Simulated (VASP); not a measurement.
# TaMo59S120 (a cell with a defect) in VASP: further runs, part 2 of 2

VASP 6.6.1.

## (4) Single point, PBE

Input file INCAR:

```
SYSTEM = TaMo59S120
PREC = Accurate
ENCUT = 400
EDIFF = 1E-6
ISMEAR = 0
SIGMA = 0.01
LREAL = Auto
LASPH = .True.
NELM = 120
ALGO = Normal
ISIF = 2
LWAVE = .False.
LCHARG = .False.
GGA = PE
NBANDS = 874
NELECT = 1558.0
GGA_COMPAT = .False.
LUSENCCL = .False.
```

Input file KPOINTS:

```
regular mesh
0
Gamma
  1 1 1
  0 0 0
```

Input file POSCAR:

```
TaMo59S120
1.0
   15.6116446604      0.0000001412      0.0000000000
   -0.0000001467     16.2240970449      0.0000000000
    0.0000000000      0.0000000000     12.0827026882
Mo S Ta
59 120 1
Direct
   -0.0000523702      0.2222623646      0.2500491351
    0.0999067738      0.0557199016      0.2500397325
   -0.0000002008      0.1110170439      0.7500370480
    0.0999857535      0.2776537473      0.7500310555
    0.0002093479      0.5559464735      0.2500088486
    0.0999073397      0.3890500391      0.2500295006
[... 172 lines left out ...]
    0.9001311399      0.9446038346      0.1197526001
    0.5999086012      0.5555452494      0.2499997725
```

Potentials or basis: VASP PAW PBE potentials, release 64 (Mo_sv, S, Ta_pv).

Run with:

```sh
$ cat potpaw_PBE.64/Mo_sv/POTCAR potpaw_PBE.64/S/POTCAR potpaw_PBE.64/Ta_pv/POTCAR > POTCAR
$ mpirun -np 1 vasp_gam > vasp.out
```

OUTCAR:

```text
SYSTEM = TaMo59S120
   PREC = Accurate
   ENCUT = 400
   EDIFF = 1E-6
   ISMEAR = 0
   LREAL = Auto
   LASPH = .True.
   NELM = 120
   ISIF = 2
   GGA = PE
   NELECT = 1558.0

 ion  position               nearest neighbor table
   1  1.000  0.222  0.250-  66 2.39  62 2.39 159 2.39 163 2.39  63 2.39  67 2.39  53 3.12   2 3.12
                            13 3.12  48 3.12  49 3.12   6 3.12
   2  0.100  0.056  0.250-  83 2.39  90 2.39  66 2.39  79 2.39  86 2.39  62 2.39  21 3.12   9 3.12
                            49 3.12  14 3.12   1 3.12  13 3.12
   3  1.000  0.111  0.750- 157 2.39 161 2.39  61 2.39  60 2.39  65 2.39  64 2.39   4 3.12  51 3.12
                            15 3.12  12 3.12  59 3.12  50 3.12
   4  0.100  0.278  0.750-  64 2.39  60 2.39  84 2.39  88 2.39  69 2.39  73 2.39  19 3.12   7 3.12
                            16 3.12  51 3.12   3 3.12  15 3.12
   5  0.000  0.556  0.250-  71 2.39  75 2.39 167 2.39 171 2.39  70 2.39  74 2.39  52 3.11  17 3.11
                            10 3.12  57 3.12   6 3.12  53 3.13
   6  0.100  0.389  0.250-  98 2.39  74 2.39  94 2.39  70 2.39  67 2.39  63 2.39  53 3.12  18 3.12
                            17 3.12   5 3.12   1 3.12  13 3.12
   7  0.000  0.444  0.750-  69 2.39  73 2.39 165 2.39 169 2.39  72 2.39  68 2.39  19 3.12  51 3.12
                             4 3.12  54 3.12   8 3.12  55 3.12
   8  0.100  0.611  0.750-  96 2.39  72 2.39  81 2.39  68 2.39  92 2.39  77 2.39  55 3.12  11 3.12
                            20 3.12  19 3.12   7 3.12  23 3.12
   9  0.000  0.889  0.250-  79 2.39  83 2.39 175 2.39 179 2.39  78 2.39  82 2.39  21 3.12  56 3.12
[... 219 lines left out ...]
 178  0.800  0.778  0.120-  45 2.39  56 2.39  57 2.39
 179  0.900  0.945  0.120-  56 2.39  49 2.39   9 2.39
 180  0.600  0.556  0.250- 143 2.43 123 2.43 119 2.43 147 2.43 146 2.43 142 2.43  45 3.14  52 3.14
                            29 3.14  34 3.14  30 3.14  41 3.14

  LATTYP: Found a simple orthorhombic cell.
 ALAT       =    12.0827026882
 B/A-ratio  =     1.2920656134
 C/A-ratio  =     1.3427539735

  Lattice vectors:

 A1 = (   0.0000000000,   0.0000000000,  12.0827026882)
 A2 = (  15.6116446604,   0.0000001412,   0.0000000000)
 A3 = (  -0.0000001467,  16.2240970449,   0.0000000000)

Analysis of symmetry for initial positions (statically):
=====================================================================
 Subroutine PRICEL returns:
 Original cell was already a primitive cell.

 Routine SETGRP: Setting up the symmetry group for a
 simple orthorhombic supercell.

 Subroutine GETGRP returns: Found  1 space group operations
 (whereof  1 operations were pure point group operations)
 out of a pool of  8 trial point group operations.

The static configuration has the point symmetry C_1 .

Analysis of symmetry for dynamics (positions and initial velocities):
=====================================================================
 Subroutine PRICEL returns:
 Original cell was already a primitive cell.

 Routine SETGRP: Setting up the symmetry group for a
 simple orthorhombic supercell.

 Subroutine GETGRP returns: Found  1 space group operations
 (whereof  1 operations were pure point group operations)
 out of a pool of  8 trial point group operations.

The dynamic configuration has the point symmetry C_1 .

 Subroutine INISYM returns: Found  1 space group operations
 (whereof  1 operations are pure point group operations),
 and found     1 'primitive' translations

----------------------------------------------------------------------------------------

                                     Primitive cell

[... 123 lines left out ...]
   total plane-waves  NPLWV = 933120
   dimension x,y,z NGX =   108 NGY =  108 NGZ =   80
   dimension x,y,z NGXF=   216 NGYF=  216 NGZF=  160
   ions per type =              59 120   1
   NGX,Y,Z   is equivalent  to a cutoff of  11.50, 11.07, 11.01 a.u.
   NGXF,Y,Z  is equivalent  to a cutoff of  23.00, 22.13, 22.01 a.u.
 SYSTEM =  TaMo59S120
   PREC   = accura    normal or accurate (medium, high low for compatibility)
   ISTART =      0    job   : 0-new  1-cont  2-samecut
   ICHARG =      2    charge: 1-file 2-atom 10-const
   ISPIN  =      1    spin polarized calculation?
   LNONCOLLINEAR =      F non collinear calculations
   LSORBIT =      F    spin-orbit coupling
   LASPH  =      T    aspherical Exc in radial PAW
   ENCUT  =  400.0 eV  29.40 Ry    5.42 a.u.  25.46 26.46 19.70*2*pi/ulx,y,z
   NELM   =    120;   NELMIN=  2; NELMDL= -5     # of ELM steps
   EDIFF  = 0.1E-05   stopping-criterion for ELM
   LREAL  =      T    real-space projection
   EDIFFG = 0.1E-04   stopping-criterion for IOM
   NSW    =      0    number of steps for IOM
   IBRION =     -1    ionic relax: 0-MD 1-quasi-New 2-CG
   NFREE  =      0    steps in history (QN), initial steepest desc. (CG)
   ISIF   =      2    stress and relaxation
   ISYM   =      2    0-nonsym 1-usesym 2-fastsym
   POTIM  = 0.5000    time-step for ionic-motion
   TEBEG  =    0.0;   TEEND  =   0.0 temperature during run
   PSTRESS=    0.0 pullay stress
   NELECT =    1558.0000    total number of electrons
   NUPDOWN=      -1.0000    fix difference up-down
   EMIN   =  10.00;   EMAX   =-10.00  energy-range for DOS
   EFERMI =   0.00;   METHOD = LEGACY
   ISMEAR =     0;   SIGMA  =   0.01  broadening in eV -4-tet -1-fermi 0-gaus
   EFERMI_NEDOS =   21; number of points for ismear=-14 and -15
   IALGO  =     38    algorithm
   IMIX   =      4    mixing-type and parameters
     AMIX     =   0.40;   BMIX     =  1.00
     AMIX_MAG =   1.60;   BMIX_MAG =  1.00
  volume/ion in A,a.u.               =      17.00       114.74
  Fermi-wavevector in a.u.,A,eV,Ry     =   1.307193  2.470236 23.248986  1.708752
  Thomas-Fermi vector in A             =   2.437944
   LORBIT       =      0    0 simple, 1 ext, 2 COOP (PROOUT), +10 PAW based schemes
   GGA     = PE    functional components
   LHFCALC =     F    Hartree Fock is set to
   AEXX    =    0.0000 exact exchange contribution
   IVDW    =     0    specifies the selected vdW correction
   LEPSILON=     F    determine dielectric tensor
   LRPA    =     F    only Hartree local field effects (RPA)
 non-spin polarized calculation
 Gauss-broadening in eV      SIGMA  =   0.01
  energy-cutoff  :      400.00
  volume of cell :     3060.37
 maximum number of plane-waves:     27791
 NGX is ok and might be reduce to   108
   NGX = 51   NGY = 53   NGZ = 39

 number of electron    1558.0000535 magnetization

 Free energy of the ion-electron system (eV)
  ---------------------------------------------------
  ext. energy  EPLUGINS =         0.00000000
  ---------------------------------------------------
  free energy    TOTEN  =     -1296.46232281 eV

  energy without entropy =    -1296.46232281  energy(sigma->0) =    -1296.46232281

 E-fermi :   8.2062     XC(G=0): -11.1163

 val. band max:        8.1292971427   @ k =   0.0000   0.0000   0.0000
 cond. band min:       8.9451321892   @ k =   0.0000   0.0000   0.0000
 fundamental gap:      0.8158350465
 Fermi energy:         8.2061884003

 k-point     1 :       0.0000    0.0000    0.0000
  band No.  band energies     occupation
      1     -53.4210      2.00000
      2     -53.4079      2.00000
      3     -53.4074      2.00000
      4     -53.4062      2.00000
      5     -53.4056      2.00000
      6     -53.3960      2.00000
[... 783 lines left out ...]
    790       9.3697      0.00000
    791       9.3739      0.00000
 [bands above 791 left out]

------------------------ aborting loop because EDIFF is reached ----------------------------------------

  FORCE on cell =-STRESS in cart. coord.  units (eV):
  Direction    XX          YY          ZZ          XY          YZ          ZX
  --------------------------------------------------------------------------------------
  -------------------------------------------------------------------------------------
  Total      141.5164109    142.0667107    108.3684976      0.0249230     -0.0053564      0.0067510
  in kB       74.0873577     74.3754533     56.7336013      0.0130478     -0.0028042      0.0035343
  external PRESSURE =      68.3988041 kB  Pullay stress =       0.0000000 kB

 VOLUME and BASIS-vectors are now :
 -----------------------------------------------------------------------------
  energy-cutoff  :      400.00
  volume of cell :     3060.37
      direct lattice vectors                 reciprocal lattice vectors
    15.611644660  0.000000141  0.000000000     0.064054750  0.000000001 -0.000000000
    -0.000000147 16.224097045  0.000000000    -0.000000001  0.061636712  0.000000000
     0.000000000  0.000000000 12.082702688     0.000000000 -0.000000000  0.082762940

 POSITION                                       TOTAL-FORCE (eV/Angst)
 -----------------------------------------------------------------------------------
     15.61083      3.60601      3.02127        -0.002288      0.001265     -0.000974
      1.55971      0.90401      3.02116         0.000888      0.001481      0.001667
     15.61164      1.80115      9.06247         0.000531     -0.002259      0.000730
      1.56094      4.50468      9.06240         0.001354     -0.001898      0.000166
      0.00327      9.01973      3.02078        -0.001333      0.002284     -0.000765
      1.55972      6.31199      3.02103         0.000784      0.001782      0.000697
[... 172 lines left out ...]
     14.05253     15.32534      1.44694         0.001602     -0.002654      0.011841
      9.36556      9.01322      3.02067         0.000454      0.000602     -0.000292
 -----------------------------------------------------------------------------------
    total drift:                                0.005965      0.003637     -0.001727

  FREE ENERGIE OF THE ION-ELECTRON SYSTEM (eV)
  ---------------------------------------------------
  free  energy   TOTEN  =     -1296.4623228098 eV

  energy  without entropy=    -1296.4623228098  energy(sigma->0) =    -1296.46232281
```

Wall time 7 min (1 × NVIDIA H100 80GB with 1 thread of AMD EPYC 7R13 (Zen 3), shared host); peak memory 2.4 GiB.

What came out:

* Free energy: -1296.4623 eV
* Largest force: 0.016 eV/Å

Levels at points of the mesh, in eV from the Fermi level:
| k point | band 775 | band 776 | band 777 | band 778 | band 779 | band 780 | band 781 | band 782 | band 783 | band 784 |
| --- | --- | --- | --- | --- | --- | --- | --- | --- | --- | --- |
| (0.00, 0.00, 0.00) | -0.87 | -0.76 | -0.68 | -0.68 | -0.08 | 0.74 | 0.74 | 0.84 | 0.85 | 0.85 |

Caveat: the k points lie up to 0.52 Å⁻¹ apart; the cell carries a net charge on a neutralising background, which shifts energy and pressure; the cell is charged against a uniform background, so pressure and absolute levels hang on convention; spin-orbit coupling is left out, which moves the levels of the heavy elements.

## (5) Single point, PBE

Input file INCAR:

```
SYSTEM = TaMo59S120
PREC     = Accurate       ! precision mode
ENCUT    = 400            ! plane-wave cutoff, eV
EDIFF    = 1E-6           ! SCF threshold, eV
ISMEAR   = 0              ! smearing method
SIGMA    = 0.01           ! smearing width, eV
LREAL    = Auto         
LASPH    = .TRUE.         ! aspherical terms in the spheres
NELM     = 120            ! most SCF steps
ALGO     = Normal         ! electronic algorithm
ISIF     = 2              ! what is computed and relaxed
LWAVE    = .FALSE.        ! write WAVECAR
LCHARG   = .TRUE.         ! write CHGCAR
GGA      = PE             ! functional
LELF     = .TRUE.         ! ELF
LVHAR    = .TRUE.       
NBANDS   = 874            ! bands
NELECT   = 1556.0       
GGA_COMPAT= .FALSE.      
LUSENCCL = .FALSE.
```

Input file KPOINTS:

```
regular mesh
0
G
  1 1 1
  0 0 0
```

Input file POSCAR:

```
TaMo59S120
1.0
   15.6116446604      0.0000001412      0.0000000000
   -0.0000001467     16.2240970449      0.0000000000
    0.0000000000      0.0000000000     12.0827026882
Mo S Ta
59 120 1
Direct
   -0.0000662688      0.2222266042      0.2501713265
    0.0998754116      0.0557274302      0.2501645353
    0.0001405850      0.1114592979      0.7501368608
    0.1001351730      0.2781050699      0.7501417750
    0.0002562294      0.5558425725      0.2501576617
    0.0998834258      0.3890034998      0.2501713693
[... 172 lines left out ...]
    0.9001899875      0.9446026840      0.1199948246
    0.5998952314      0.5554963550      0.2501510480
```

Run with:

```sh
$ cat potpaw_PBE.64/Mo_sv/POTCAR potpaw_PBE.64/S/POTCAR potpaw_PBE.64/Ta_pv/POTCAR > POTCAR
$ mpirun -np 1 vasp_gam > vasp.out
```

Wall time 7.5 min (1 × NVIDIA H100 80GB with 1 thread of AMD EPYC 7R13 (Zen 3), shared host); peak memory 2.5 GiB.

The run converged. Its results:

* Free energy: -1312.7105 eV
* Largest force: 0.015 eV/Å

Levels at points of the mesh, in eV from the Fermi level:
```csv
k point,band 775,band 776,band 777,band 778,band 779,band 780,band 781,band 782
"(0.00, 0.00, 0.00)",-0.36,-0.27,-0.19,-0.19,0.43,1.26,1.26,1.36
```

Caveat: the k points lie up to 0.52 Å⁻¹ apart; the cell carries a net charge on a neutralising background, which shifts energy and pressure; the cell is charged against a uniform background, so pressure and absolute levels hang on convention; spin-orbit coupling is left out, which moves the levels of the heavy elements.
